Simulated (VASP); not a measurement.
# ScIr (Pm-3m) in VASP: notebook

The runs below take ScIr through single point, with PBEsol.

All numbers are computed with VASP 6.6.1; they aren't measurements. Logs are shortened: lines on timing, memory, paths and dates and some standing lists are left out, and cuts for length are marked.

## (1) The cell of the first run

The structure is cubic, space group Pm-3m (No. 221). The conventional cell has a = 3.184 Å, b = 3.184 Å, c = 3.184 Å, α = 90.00°, β = 90.00°, γ = 90.00°. Within 3.6 Å of Sc (site symmetry m-3m) lie 8 Ir at 2.76 Å and 6 Sc at 3.18 Å. Within 3.6 Å of Ir (site symmetry m-3m) lie 8 Sc at 2.76 Å and 6 Ir at 3.18 Å.

## (2) Single point, PBEsol

Input file INCAR:

```
  PREC = Accurate
  ENCUT = 500
  EDIFF = 1E-6
  ISMEAR = 1
  SIGMA = 0.1
  LREAL = False
  LASPH = True
  NELM = 120
  ALGO = Normal
  ISIF = 2
  LWAVE = False
  LCHARG = False
  GGA = PS
  NBANDS = 17
  GGA_COMPAT = False
```

Input file KPOINTS:

```
regular mesh
0
Gamma
  7 7 7
```

Input file POSCAR:

```
ScIr
1.0
    3.1844825731      0.0000000000      0.0000000000
    0.0000000000      3.1844825731      0.0000000000
    0.0000000000      0.0000000000      3.1844825731
Sc Ir
1 1
Direct
    0.5000000000      0.5000000000      0.5000000000
    0.0000000000      0.0000000000      0.0000000000
```

Potentials or basis: VASP PAW PBE potentials, release 64 (Sc_sv, Ir).

Command:

```
> cat potpaw_PBE.64/Sc_sv/POTCAR potpaw_PBE.64/Ir/POTCAR > POTCAR
> mpirun -np 1 vasp_std > vasp.out
```

OUTCAR:

```text
PREC = Accurate
   ENCUT = 500
   EDIFF = 1E-6
   ISMEAR = 1
   LREAL = False
   LASPH = True
   NELM = 120
   ISIF = 2
   GGA = PS

 ion  position               nearest neighbor table
   1  0.500  0.500  0.500-   2 2.76   2 2.76   2 2.76   2 2.76   2 2.76   2 2.76   2 2.76   2 2.76

   2  0.000  0.000  0.000-   1 2.76   1 2.76   1 2.76   1 2.76   1 2.76   1 2.76   1 2.76   1 2.76

  LATTYP: Found a simple cubic cell.
 ALAT       =     3.1844825731

  Lattice vectors:

 A1 = (   3.1844825731,   0.0000000000,   0.0000000000)
 A2 = (   0.0000000000,   3.1844825731,   0.0000000000)
 A3 = (   0.0000000000,   0.0000000000,   3.1844825731)

Analysis of symmetry for initial positions (statically):
=====================================================================
 Subroutine PRICEL returns:
 Original cell was already a primitive cell.

 Routine SETGRP: Setting up the symmetry group for a
 simple cubic supercell.

 Subroutine GETGRP returns: Found 48 space group operations
 (whereof 48 operations were pure point group operations)
 out of a pool of 48 trial point group operations.

The static configuration has the point symmetry O_h .

Analysis of symmetry for dynamics (positions and initial velocities):
=====================================================================
 Subroutine PRICEL returns:
 Original cell was already a primitive cell.

 Routine SETGRP: Setting up the symmetry group for a
 simple cubic supercell.

 Subroutine GETGRP returns: Found 48 space group operations
 (whereof 48 operations were pure point group operations)
 out of a pool of 48 trial point group operations.

The dynamic configuration has the point symmetry O_h .

 Subroutine INISYM returns: Found 48 space group operations
 (whereof 48 operations are pure point group operations),
 and found     1 'primitive' translations

----------------------------------------------------------------------------------------

                                     Primitive cell

  volume of cell :      32.2936

  direct lattice vectors                    reciprocal lattice vectors
     3.184482573  0.000000000  0.000000000     0.314022758  0.000000000  0.000000000
     0.000000000  3.184482573  0.000000000     0.000000000  0.314022758  0.000000000
     0.000000000  0.000000000  3.184482573     0.000000000  0.000000000  0.314022758

  length of vectors
     3.184482573  3.184482573  3.184482573     0.314022758  0.314022758  0.314022758

  position of ions in fractional coordinates (direct lattice)
     0.500000000  0.500000000  0.500000000
     0.000000000  0.000000000  0.000000000

  ion indices of the primitive-cell ions
   primitive index   ion index
                 1           1
                 2           2

----------------------------------------------------------------------------------------

 KPOINTS: regular mesh

Automatic generation of k-mesh.
 Grid dimensions read from file:
 generate k-points for:    7    7    7

 Generating k-lattice:

  Cartesian coordinates                     Fractional coordinates (reciprocal lattice)
     0.044860394  0.000000000  0.000000000     0.142857143  0.000000000  0.000000000
     0.000000000  0.044860394  0.000000000     0.000000000  0.142857143  0.000000000
     0.000000000  0.000000000  0.044860394     0.000000000  0.000000000  0.142857143

  Length of vectors
     0.044860394  0.044860394  0.044860394

  Shift w.r.t. Gamma in fractional coordinates (k-lattice)
     0.000000000  0.000000000  0.000000000

 Subroutine IBZKPT returns following result:
 ===========================================

 Found     20 irreducible k-points:

 Following reciprocal coordinates:
            Coordinates               Weight
  0.000000  0.000000  0.000000      1.000000
  0.142857  0.000000  0.000000      6.000000
  0.285714  0.000000  0.000000      6.000000
  0.428571  0.000000  0.000000      6.000000
  0.142857  0.142857  0.000000     12.000000
  0.285714  0.142857  0.000000     24.000000
[... 12 lines left out ...]
  0.428571  0.428571  0.285714     24.000000
  0.428571  0.428571  0.428571      8.000000
   k-points           NKPTS =     20   k-points in BZ     NKDIM =     20   number of bands    NBANDS=     17
   number of dos      NEDOS =    301   number of ions     NIONS =      2
   total plane-waves  NPLWV =  13824
   dimension x,y,z NGX =    24 NGY =   24 NGZ =   24
   dimension x,y,z NGXF=    48 NGYF=   48 NGZF=   48
   ions per type =               1   1
   NGX,Y,Z   is equivalent  to a cutoff of  12.53, 12.53, 12.53 a.u.
   NGXF,Y,Z  is equivalent  to a cutoff of  25.06, 25.06, 25.06 a.u.
 SYSTEM =  unknown system
   PREC   = accura    normal or accurate (medium, high low for compatibility)
   ISTART =      0    job   : 0-new  1-cont  2-samecut
   ICHARG =      2    charge: 1-file 2-atom 10-const
   ISPIN  =      1    spin polarized calculation?
   LNONCOLLINEAR =      F non collinear calculations
   LSORBIT =      F    spin-orbit coupling
   LASPH  =      T    aspherical Exc in radial PAW
   ENCUT  =  500.0 eV  36.75 Ry    6.06 a.u.   5.81  5.81  5.81*2*pi/ulx,y,z
   NELM   =    120;   NELMIN=  2; NELMDL= -5     # of ELM steps
   EDIFF  = 0.1E-05   stopping-criterion for ELM
   LREAL  =      F    real-space projection
   EDIFFG = 0.1E-04   stopping-criterion for IOM
   NSW    =      0    number of steps for IOM
   IBRION =     -1    ionic relax: 0-MD 1-quasi-New 2-CG
   NFREE  =      0    steps in history (QN), initial steepest desc. (CG)
   ISIF   =      2    stress and relaxation
   ISYM   =      2    0-nonsym 1-usesym 2-fastsym
   POTIM  = 0.5000    time-step for ionic-motion
   TEBEG  =    0.0;   TEEND  =   0.0 temperature during run
   PSTRESS=    0.0 pullay stress
   NELECT =      20.0000    total number of electrons
   NUPDOWN=      -1.0000    fix difference up-down
   EMIN   =  10.00;   EMAX   =-10.00  energy-range for DOS
   EFERMI =   0.00;   METHOD = LEGACY
   ISMEAR =     1;   SIGMA  =   0.10  broadening in eV -4-tet -1-fermi 0-gaus
   EFERMI_NEDOS =   21; number of points for ismear=-14 and -15
   IALGO  =     38    algorithm
   IMIX   =      4    mixing-type and parameters
     AMIX     =   0.40;   BMIX     =  1.00
     AMIX_MAG =   1.60;   BMIX_MAG =  1.00
  volume/ion in A,a.u.               =      16.15       108.96
  Fermi-wavevector in a.u.,A,eV,Ry     =   1.395445  2.637008 26.494160  1.947266
  Thomas-Fermi vector in A             =   2.518896
   LORBIT       =      0    0 simple, 1 ext, 2 COOP (PROOUT), +10 PAW based schemes
   GGA     = PS    functional components
   LHFCALC =     F    Hartree Fock is set to
   AEXX    =    0.0000 exact exchange contribution
   IVDW    =     0    specifies the selected vdW correction
   LEPSILON=     F    determine dielectric tensor
   LRPA    =     F    only Hartree local field effects (RPA)
 non-spin polarized calculation
 Methfessel and Paxton  Order N= 1 SIGMA  =   0.10
  energy-cutoff  :      500.00
  volume of cell :       32.29
 maximum number of plane-waves:       830
 NGX is ok and might be reduce to    24
   NGX = 11   NGY = 11   NGZ = 11

 number of electron      20.0000009 magnetization

 Free energy of the ion-electron system (eV)
  ---------------------------------------------------
  ext. energy  EPLUGINS =         0.00000000
  ---------------------------------------------------
  free energy    TOTEN  =       -18.52853656 eV

  energy without entropy =      -18.52874102  energy(sigma->0) =      -18.52860471

 E-fermi :   6.9697     XC(G=0): -12.5920

 val. band max:        6.8855430719   @ k =   0.4286   0.4286   0.0000
 cond. band min:       7.6234638352   @ k =   0.4286   0.0000   0.0000
 fundamental gap:      0.7379207633
 Fermi energy:         6.9696882202

 k-point     1 :       0.0000    0.0000    0.0000
  band No.  band energies     occupation
      1     -41.5373      2.00000
      2     -20.1603      2.00000
      3     -20.1603      2.00000
      4     -20.1603      2.00000
      5      -0.6991      2.00000
      6       2.3166      2.00000
[... 9 lines left out ...]
     16      15.7480      0.00000
     17      15.7480      0.00000

 k-point     2 :       0.1429    0.0000    0.0000
  band No.  band energies     occupation
      1     -41.5308      2.00000
      2     -20.2255      2.00000
      3     -20.1580      2.00000
      4     -20.1580      2.00000
      5      -0.2892      2.00000
      6       2.4836      2.00000
[... 9 lines left out ...]
     16      14.4201      0.00000
     17      17.0671      0.00000

 k-point     3 :       0.2857    0.0000    0.0000
  band No.  band energies     occupation
      1     -41.5161      2.00000
      2     -20.3692      2.00000
      3     -20.1528      2.00000
      4     -20.1528      2.00000
      5       0.7863      2.00000
      6       2.9229      2.00000
[... 9 lines left out ...]
     16      12.5891      0.00000
     17      19.6562      0.00000

 k-point     4 :       0.4286    0.0000    0.0000
  band No.  band energies     occupation
      1     -41.5043      2.00000
      2     -20.4819      2.00000
      3     -20.1487      2.00000
      4     -20.1487      2.00000
      5       1.9019      2.00000
      6       3.3811      2.00000
[... 9 lines left out ...]
     16      12.2925      0.00000
     17      22.4448      0.00000
[... 263 lines left out ...]
      1     -41.4712      2.00000
      2     -20.4168      2.00000
      3     -20.3132      2.00000
      4     -20.3020      2.00000
      5       3.2708      2.00000
      6       3.6997      2.00000
[... 9 lines left out ...]
     16      14.4258      0.00000
     17      15.7774      0.00000

 k-point    19 :       0.4286    0.4286    0.2857
  band No.  band energies     occupation
      1     -41.4616      2.00000
      2     -20.4061      2.00000
      3     -20.4053      2.00000
      4     -20.3010      2.00000
      5       3.2134      2.00000
      6       3.7803      2.00000
[... 9 lines left out ...]
     16      14.4352      0.00000
     17      14.9456      0.00000

 k-point    20 :       0.4286    0.4286    0.4286
  band No.  band energies     occupation
      1     -41.4515      2.00000
      2     -20.4033      2.00000
      3     -20.4033      2.00000
      4     -20.4000      2.00000
      5       3.5522      2.00000
      6       3.7387      2.00000
[... 9 lines left out ...]
     16      15.7280      0.00000
     17      16.9048      0.00000

------------------------ aborting loop because EDIFF is reached ----------------------------------------

  FORCE on cell =-STRESS in cart. coord.  units (eV):
  Direction    XX          YY          ZZ          XY          YZ          ZX
  --------------------------------------------------------------------------------------
  -------------------------------------------------------------------------------------
  Total        0.2139164      0.2139164      0.2139164      0.0000000      0.0000000     -0.0000000
  in kB       10.6129952     10.6129952     10.6129952      0.0000000      0.0000000     -0.0000000
  external PRESSURE =      10.6129952 kB  Pullay stress =       0.0000000 kB

 VOLUME and BASIS-vectors are now :
 -----------------------------------------------------------------------------
  energy-cutoff  :      500.00
  volume of cell :       32.29
      direct lattice vectors                 reciprocal lattice vectors
     3.184482573  0.000000000  0.000000000     0.314022758  0.000000000  0.000000000
     0.000000000  3.184482573  0.000000000     0.000000000  0.314022758  0.000000000
     0.000000000  0.000000000  3.184482573     0.000000000  0.000000000  0.314022758

 POSITION                                       TOTAL-FORCE (eV/Angst)
 -----------------------------------------------------------------------------------
      1.59224      1.59224      1.59224         0.000000      0.000000      0.000000
      0.00000      0.00000      0.00000         0.000000      0.000000      0.000000
 -----------------------------------------------------------------------------------
    total drift:                                0.000000      0.000000     -0.000000

  FREE ENERGIE OF THE ION-ELECTRON SYSTEM (eV)
  ---------------------------------------------------
  free  energy   TOTEN  =       -18.5285365595 eV

  energy  without entropy=      -18.5287410182  energy(sigma->0) =      -18.52860471
```

Run time: 8.3 s. Hardware: 1 thread of AMD EPYC 7R13 (Zen 3), shared host; peak memory 0.11 GiB.

Results:

- Free energy: -18.5285 eV
- Pressure: 1.1 GPa
- Band gap on the k mesh: 0.74 eV (least direct gap 1.51 eV)

Caveat: the PAW data sets were made with another functional, which shifts forces and pressure a little; spin-orbit coupling is left out, which moves the levels of the heavy elements; an odd mesh through Γ misses points on the zone boundary, where band edges can lie.

(Continued in part 2 of 2.)
